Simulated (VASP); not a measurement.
# Lattice of TiSb2 across functionals and dispersion corrections

Aim: relax TiSb2 at several levels and hold each cell against experiment. The levels: LDA, PBEsol, r2SCAN, r2SCAN + rVV10, optB88-vdW and BLYP + D3(BJ). The start is a cell from a database of measured crystal structures.

Program: VASP 6.6.1. Level of theory: LDA; plane waves and PAW (Ti_sv, Sb), in the first sound run; inputs show where later runs differ. Results are calculated unless marked as measured.

The experiments to compare with:

For TiSb2, tetragonal CuAl2-type (Sb self-flux grown single crystal, 298 K), “The de Hass-van Alphen quantum oscillations in a three-dimensional Dirac semimetal TiSb2” (2020, arxiv:2001.07165) gives, by single crystal X-ray diffraction: lattice constant a 6.649 Å; lattice constant c 5.7976 Å.

## 1. The structure

Before any relaxation, the start is as follows. The structure is tetragonal, space group I4/mcm (No. 140). The conventional cell has a = 6.660 Å, b = 6.660 Å, c = 5.818 Å, α = 90.00°, β = 90.00°, γ = 90.00°. Ti has 2 Ti at 2.91 Å and 8 Sb at 2.92 Å nearest. Nearest to Sb lie 1 Sb at 2.85 Å and 4 Ti at 2.92 Å. Farther neighbours are not listed.

Structure file:

```xyz
6
Lattice="-3.3300 3.3300 2.9090 3.3300 -3.3300 2.9090 3.3300 3.3300 -2.9090" Properties=species:S:1:pos:R:3 pbc="T T T"
Ti    0.0000    0.0000    1.4545
Ti    0.0000    0.0000    4.3635
Sb    1.0094    4.3394    0.0000
Sb    2.3206    1.0094    0.0000
Sb    2.3206   -1.0094    2.9090
Sb    1.0094    2.3206    2.9090
```

## 2. Relaxation with LDA

The start need not lie at this functional's minimum. ISIF = 3 frees volume, shape and positions, and EDIFFG sets the threshold on forces and stress at which the search stops. LDA, the lowest rung, knows the local density alone.

Input file INCAR:

```
SYSTEM = TiSb2
PREC = Accurate
ENCUT = 520
EDIFF = 1E-06
NELM = 100
ISMEAR = -1
SIGMA = 0.05
LREAL = .FALSE.
ALGO = Normal
GGA = CA
NBANDS = 28
LASPH = .TRUE.
LORBIT = 11
LWAVE = .FALSE.
LCHARG = .FALSE.
KPAR = 4
IBRION = 2
NSW = 60
ISIF = 3
EDIFFG = -0.01
```

Input file POSCAR:

```
TiSb2
1.0
   -3.3300000000      3.3300000000      2.9090000000
    3.3300000000     -3.3300000000      2.9090000000
    3.3300000000      3.3300000000     -2.9090000000
Ti Sb
2 4
Direct
    0.2500000000      0.2500000000      0.0000000000
    0.7500000000      0.7500000000      0.0000000000
    0.6515600000      0.1515600000      0.8031200000
    0.1515600000      0.3484400000      0.5000000000
    0.3484400000      0.8484400000      0.1968800000
    0.8484400000      0.6515600000      0.5000000000
```

Input file KPOINTS:

```
Automatic mesh
0
Gamma
6 6 6
0 0 0
```

PAW data sets: Ti_sv and Sb (PBE family, release 64).

Command:

```
> mpirun -np 4 vasp_std
```

Log:

```text
[banner, memory and clock lines left out]
running    4 mpi-ranks, on    1 nodes
 distrk:  each k-point on    1 cores,    4 groups
 distr:  one band on    1 cores,    1 groups

 POSCAR found type information on POSCAR TiSb
 POSCAR found :  2 types and       6 ions
|                                                                             |
|               ----> ADVICE to this user running VASP <----                  |
|                                                                             |
|     You enforced a specific xc type in the INCAR file but a different       |
|     [... a line on the potential file left out ...]
|     I HOPE YOU KNOW WHAT YOU ARE DOING!                                     |
|                                                                             |

 LDA part: xc-table for (Slater(with rela. corr.)+CA(PZ))
 , standard interpolation
 POSCAR, INCAR and KPOINTS ok, starting setup
 FFT: planning ... GRIDC
 FFT: planning ... GRID_SOFT
 FFT: planning ... GRID
 WAVECAR not read
 entering main loop
       N       E                     dE             d eps       ncg     rms          rms(c)
DAV:   1     0.434987897002E+03    0.43499E+03   -0.19498E+04  1680   0.152E+03
DAV:   2     0.139560114903E+02   -0.42103E+03   -0.41141E+03  1788   0.427E+02
DAV:   3    -0.370505698622E+02   -0.51007E+02   -0.50113E+02  2780   0.129E+02
DAV:   4    -0.418024431438E+02   -0.47519E+01   -0.47194E+01  2684   0.336E+01
DAV:   5    -0.420732492464E+02   -0.27081E+00   -0.27062E+00  2444   0.659E+00    0.146E+01
DAV:   6    -0.410469820354E+02    0.10263E+01   -0.44306E+01  2464   0.389E+01    0.922E+00
DAV:   7    -0.394093569230E+02    0.16376E+01   -0.16646E+01  2388   0.240E+01    0.490E+00
DAV:   8    -0.392524634767E+02    0.15689E+00   -0.13518E+00  2144   0.798E+00    0.883E-01
DAV:   9    -0.392494212081E+02    0.30423E-02   -0.69865E-02  2512   0.203E+00    0.546E-01
DAV:  10    -0.392487460261E+02    0.67518E-03   -0.14176E-02  2644   0.979E-01    0.141E-01
DAV:  11    -0.392484721464E+02    0.27388E-03   -0.29226E-03  2368   0.389E-01    0.568E-02
DAV:  12    -0.392484592511E+02    0.12895E-04   -0.21748E-04  2416   0.876E-02    0.570E-03
DAV:  13    -0.392484588807E+02    0.37043E-06   -0.85350E-06  2252   0.214E-02
   1 F= -.39248459E+02 E0= -.39239659E+02  d E =-.392485E+02
 curvature:   0.00 expect dE= 0.000E+00 dE for cont linesearch  0.000E+00
 trial: gam= 0.00000 g(F)=  0.862E-02 g(S)=  0.258E+00 ort = 0.000E+00 (trialstep = 0.100E+01)
 search vector abs. value=  0.267E+00
 bond charge predicted
       N       E                     dE             d eps       ncg     rms          rms(c)
DAV:   1    -0.416567274400E+02   -0.24083E+01   -0.56936E+01  2260   0.736E+01    0.130E+01
DAV:   2    -0.402368620686E+02    0.14199E+01   -0.26560E+01  2368   0.390E+01    0.526E+00
DAV:   3    -0.394013070971E+02    0.83555E+00   -0.73902E+00  2508   0.165E+01    0.319E+00
DAV:   4    -0.392385476325E+02    0.16276E+00   -0.11108E+00  2544   0.796E+00    0.115E+00
DAV:   5    -0.392602935286E+02   -0.21746E-01   -0.15770E-01  2436   0.239E+00    0.629E-01
DAV:   6    -0.392737365367E+02   -0.13443E-01   -0.20739E-02  2752   0.567E-01    0.259E-01
DAV:   7    -0.392769807640E+02   -0.32442E-02   -0.84431E-03  2864   0.394E-01    0.112E-01
DAV:   8    -0.392773805393E+02   -0.39978E-03   -0.13735E-03  2692   0.203E-01    0.164E-02
DAV:   9    -0.392774027871E+02   -0.22248E-04   -0.14402E-04  2588   0.567E-02    0.521E-03
DAV:  10    -0.392774036909E+02   -0.90384E-06   -0.14236E-05  2244   0.207E-02    0.723E-03
DAV:  11    -0.392774037443E+02   -0.53372E-07   -0.83728E-07  1252   0.825E-03
   2 F= -.39277404E+02 E0= -.39269799E+02  d E =-.289449E-01
[...]
3 F= -.39326081E+02 E0= -.39317862E+02  d E =-.776222E-01
[...]
4 F= -.39335669E+02 E0= -.39327659E+02  d E =-.958802E-02
[...]
5 F= -.39336828E+02 E0= -.39328839E+02  d E =-.107468E-01
[...]
6 F= -.39336826E+02 E0= -.39328834E+02  d E =-.107445E-01
[...]
7 F= -.39336924E+02 E0= -.39328986E+02  d E =-.985083E-04
 trial-energy change:   -0.000099  1 .order   -0.000098   -0.000153   -0.000043
 step:   1.4052(harm=  1.4052)  dis= 0.00092  next Energy=   -39.336932 (dE=-0.106E-03)
 bond charge predicted
       N       E                     dE             d eps       ncg     rms          rms(c)
DAV:   1    -0.393369656626E+02   -0.41982E-04   -0.15267E-03  1892   0.384E-01    0.439E-02
DAV:   2    -0.393369485456E+02    0.17117E-04   -0.33097E-04  2332   0.141E-01    0.237E-02
DAV:   3    -0.393369364975E+02    0.12048E-04   -0.87991E-05  2380   0.551E-02    0.137E-02
DAV:   4    -0.393369328643E+02    0.36333E-05   -0.17172E-05  2876   0.311E-02    0.444E-03
DAV:   5    -0.393369329499E+02   -0.85666E-07   -0.13949E-06  1556   0.738E-03
   8 F= -.39336933E+02 E0= -.39329017E+02  d E =-.107315E-03
 curvature:  -0.71 expect dE=-0.296E-04 dE for cont linesearch -0.507E-09
 trial: gam= 0.23469 g(F)=  0.872E-05 g(S)=  0.331E-04 ort =-0.331E-06 (trialstep = 0.109E+01)
 search vector abs. value=  0.500E-04
 reached required accuracy - stopping structural energy minimisation
```

Run time: 4.5 min. Hardware: 4 MPI ranks of AMD EPYC 7R43, shared host; peak memory 0.97 GiB.

Lines that name or quote the potential files are left out of all logs, and their timing lines are given in words.

OUTCAR, selected parts (step 2):

```text
ion  position               nearest neighbor table
   1  0.250  0.250  0.000-   2 2.91   2 2.91   4 2.92   4 2.92   6 2.92   6 2.92   3 2.92   5 2.92
                             3 2.92   5 2.92
   2  0.750  0.750  0.000-   1 2.91   1 2.91   6 2.92   6 2.92   4 2.92   4 2.92   5 2.92   3 2.92
                             5 2.92   3 2.92
   3  0.652  0.152  0.803-   5 2.85   2 2.92   1 2.92   2 2.92   1 2.92   5 3.45   5 3.45   6 3.54
                             4 3.54   4 3.54   6 3.54   6 3.58   4 3.58   4 3.58   6 3.58
   4  0.152  0.348  0.500-   6 2.85   1 2.92   2 2.92   1 2.92   2 2.92   6 3.45   6 3.45   5 3.54
                             3 3.54   3 3.54   5 3.54   3 3.58   5 3.58   3 3.58   5 3.58
   5  0.348  0.848  0.197-   3 2.85   1 2.92   2 2.92   1 2.92   2 2.92   3 3.45   3 3.45   6 3.54
                             4 3.54   6 3.54   4 3.54   6 3.58   4 3.58   6 3.58   4 3.58
   6  0.848  0.652  0.500-   4 2.85   2 2.92   1 2.92   2 2.92   1 2.92   4 3.45   4 3.45   5 3.54
                             3 3.54   3 3.54   5 3.54   3 3.58   5 3.58   5 3.58   3 3.58

  LATTYP: Found a body centered tetragonal cell.
 ALAT       =     6.6600000000
 C/A-ratio  =     0.8735735736

 Subroutine GETGRP returns: Found 16 space group operations
 (whereof  8 operations were pure point group operations)

The static configuration has the point symmetry C_4h.
 The point group associated with its full space group is D_4h.

 Found     30 irreducible k-points:

   k-points           NKPTS =     30   k-points in BZ     NKDIM =     30   number of bands    NBANDS=     28

   dimension x,y,z NGX =    42 NGY =   42 NGZ =   42
   dimension x,y,z NGXF=    84 NGYF=   84 NGZF=   84

   ENCUT  =  520.0 eV  38.22 Ry    6.18 a.u.  10.29 10.29 10.29*2*pi/ulx,y,z

   NELECT =      44.0000    total number of electrons

 k-points in reciprocal lattice and weights: Automatic mesh
   0.00000000  0.00000000  0.00000000       0.005
   0.16666667 -0.00000000  0.00000000       0.037
   0.33333333  0.00000000  0.00000000       0.037
   0.50000000 -0.00000000  0.00000000       0.019
   0.16666667  0.16666667  0.00000000       0.037
   0.33333333  0.16666667  0.00000000       0.074
   0.50000000  0.16666667  0.00000000       0.074
  -0.33333333  0.16666667  0.00000000       0.074
  -0.16666667  0.16666667  0.00000000       0.019
[...]
-0.33333333 -0.33333333  0.33333333       0.009
   0.50000000  0.50000000  0.50000000       0.005

 average (electrostatic) potential at core
       1 -70.2049       2 -70.2049       3 -82.2326       4 -82.2326       5 -82.2326
       6 -82.2326

 E-fermi :  10.0255

 k-point     1 :       0.0000    0.0000    0.0000
  band No.  band energies     occupation
    ...
     18       6.8843      2.00000
     19       6.8843      2.00000
     20       7.6278      2.00000
     21       8.2505      2.00000
     22       9.0823      2.00000
     23      10.4436      0.00047
     24      10.8283      0.00000
     25      11.5024      0.00000
     26      11.5024      0.00000
     27      11.9216      0.00000
    ...

 k-point     2 :       0.1667   -0.0000    0.0000
  band No.  band energies     occupation
    ...
     18       7.2443      2.00000
     19       7.4894      2.00000
     20       7.9401      2.00000
     21       8.2046      2.00000
     22       9.1244      2.00000
     23      10.8080      0.00000
     24      10.8097      0.00000
     25      11.3436      0.00000
     26      11.3947      0.00000
     27      11.9536      0.00000
    ...

 k-point     3 :       0.3333    0.0000    0.0000
  band No.  band energies     occupation
    ...
     18       7.9094      2.00000
     19       8.3106      2.00000
     20       8.4395      2.00000
     21       9.2462      2.00000
     22       9.3898      1.99999
     23      10.5400      0.00007
     24      10.8384      0.00000
     25      11.1078      0.00000
     26      11.1389      0.00000
     27      11.9499      0.00000
    ...

  Total       -0.0402523     -0.0402523     -0.0295024      0.0000000      0.0000000      0.0000000
  in kB       -0.5224940     -0.5224940     -0.3829560      0.0000000      0.0000000      0.0000000
  external PRESSURE =      -0.4759813 kB  Pullay stress =       0.0000000 kB

  energy-cutoff  :      520.00
  volume of cell :      123.43
      direct lattice vectors                 reciprocal lattice vectors
    -3.303359333  3.303359333  2.827796849     0.000000000  0.151361069  0.176816096
     3.303359333 -3.303359333  2.827796849     0.151361069  0.000000000  0.176816096
     3.303359333  3.303359333 -2.827796849     0.151361069  0.151361069  0.000000000

 POSITION                                       TOTAL-FORCE (eV/Angst)
 -----------------------------------------------------------------------------------
      3.30336      3.30336     -1.41390        -0.000000      0.000000      0.000000
      3.30336      3.30336      1.41390        -0.000000      0.000000      0.000000
      1.01374      4.31710      0.00000        -0.004754     -0.004754     -0.000000
      2.28962      1.01374      0.00000         0.004754     -0.004754      0.000000
      2.28962     -1.01374      2.82780         0.004754      0.004754      0.000000
      1.01374      2.28962      2.82780        -0.004754      0.004754      0.000000
 -----------------------------------------------------------------------------------
    total drift:                                0.000000      0.000000      0.000000

  FREE ENERGIE OF THE ION-ELECTRON SYSTEM (eV)
  ---------------------------------------------------
  free  energy   TOTEN  =       -39.3369329499 eV

  energy  without entropy=      -39.3211013440  energy(sigma->0) =      -39.32901715

 reached required accuracy - stopping structural energy minimisation

 total charge
# of ion       s       p       d       tot
------------------------------------------
    1        2.165   6.112   2.073  10.349
    2        2.165   6.112   2.073  10.349
    3        1.168   1.277   0.050   2.495
    4        1.168   1.277   0.050   2.495
    5        1.168   1.277   0.050   2.495
    6        1.168   1.277   0.050   2.495
--------------------------------------------------
tot          9.001  17.331   4.344  30.677

[... 3 further parts left out ...]
```

CONTCAR:

```
TiSb2
   1.00000000000000
    -3.3033593325981463    3.3033593325981463    2.8277968486651850
     3.3033593325981463   -3.3033593325981463    2.8277968486651850
     3.3033593325981463    3.3033593325981463   -2.8277968486651850
  Ti              Sb
     2     4
Direct
     0.2500000000000000    0.2500000000000000    1.0000000000000000
     0.7500000000000000    0.7500000000000000    1.0000000000000000
     0.6534411788832934    0.1534411788832936    0.8068823577665801
     0.1534411788832936    0.3465588211167064    0.5000000000000000
     0.3465588211167064    0.8465588211167066    0.1931176422334198
     0.8465588211167066    0.6534411788832934    0.5000000000000000
```

The k-mesh is coarse for a metal. The PAW data sets were made with PBE, though LDA sets exist; this is a small mismatch. The run keeps the 16 symmetry operations of its start, so it cannot find a distortion of lower symmetry.

Step by step:

```tsv
step	energy less that of the first step (eV)	largest force (eV/Å)	pressure (GPa)	volume (Å³)
1	0.0000	0.2113	-4.02	129.03
2	-0.0289	0.1593	4.11	119.21
3	-0.0776	0.1869	0.20	123.40
4	-0.0872	0.0447	0.08	123.36
5	-0.0884	0.0188	0.03	123.34
6	-0.0884	0.0227	0.03	123.34
7	-0.0885	0.0113	-0.02	123.40
8	-0.0885	0.0067	-0.05	123.43
```

```tsv
conventional cell, symmetrised	before	after	change
a (Å)	6.660	6.607	-0.8 %
b (Å)	6.660	6.607	-0.8 %
c (Å)	5.818	5.656	-2.8 %
volume (Å³/atom)	21.51	20.57	-4.3 %
```

The atoms that moved most (Å, as changes of fractional coordinates times the final cell):

```tsv
atom	dx	dy	dz	length
Sb3	0.012	0.012	0.000	0.018
Sb4	-0.012	0.012	0.000	0.018
Sb5	-0.012	-0.012	0.000	0.018
Sb6	0.012	-0.012	0.000	0.018
```

Final coordinates:

```xyz
6
Lattice="-3.3034 3.3034 2.8278 3.3034 -3.3034 2.8278 3.3034 3.3034 -2.8278" Properties=species:S:1:pos:R:3 pbc="T T T"
Ti    0.0000    0.0000    1.4139
Ti    0.0000    0.0000    4.2417
Sb    1.0137    4.3171    0.0000
Sb    2.2896    1.0137    0.0000
Sb    2.2896   -1.0137    2.8278
Sb    1.0137    2.2896    2.8278
```

Numbers from this step:

- electrons: 44
- bands: 28
- irreducible k-points: 30
- symmetry operations: 16
- free energy (TOTEN): -39.34 eV
- energy at zero smearing: -39.33 eV
- Fermi energy: 10.03 eV
- pressure: -0.04760 GPa
- metallic: yes
- SCF cycles over all ionic steps: 63

It ends with a largest force of 0.007 eV/Å and a pressure of -0.05 GPa. The volume lies -4.3 % from that of the database's start, which holds the thermal and zero-point expansion of its experiment. LDA is known to overbind. The conventional cell has a = 6.607 and c = 5.656 Å.

[end of part 1 of 3]

[Lines on the potential files, build, host, timing and source positions are cut from VASP's logs without a mark.]

[Logs are printed without paths, hosts, clocks, repeated set-up lines and the standing remarks that a program may print on its own settings, such as how far it seeks lower states.]

[Hosts, paths, dates, database ids (printed as entryN), source tags and the programs' standing remarks are cut or masked in the printed files.]

[A measured line is paired with the nearest computed mode of its activity, which favours agreement.]

[In band tables of VASP the shares of atoms and orbitals are scaled to a sum of 1 inside the atoms' spheres.]
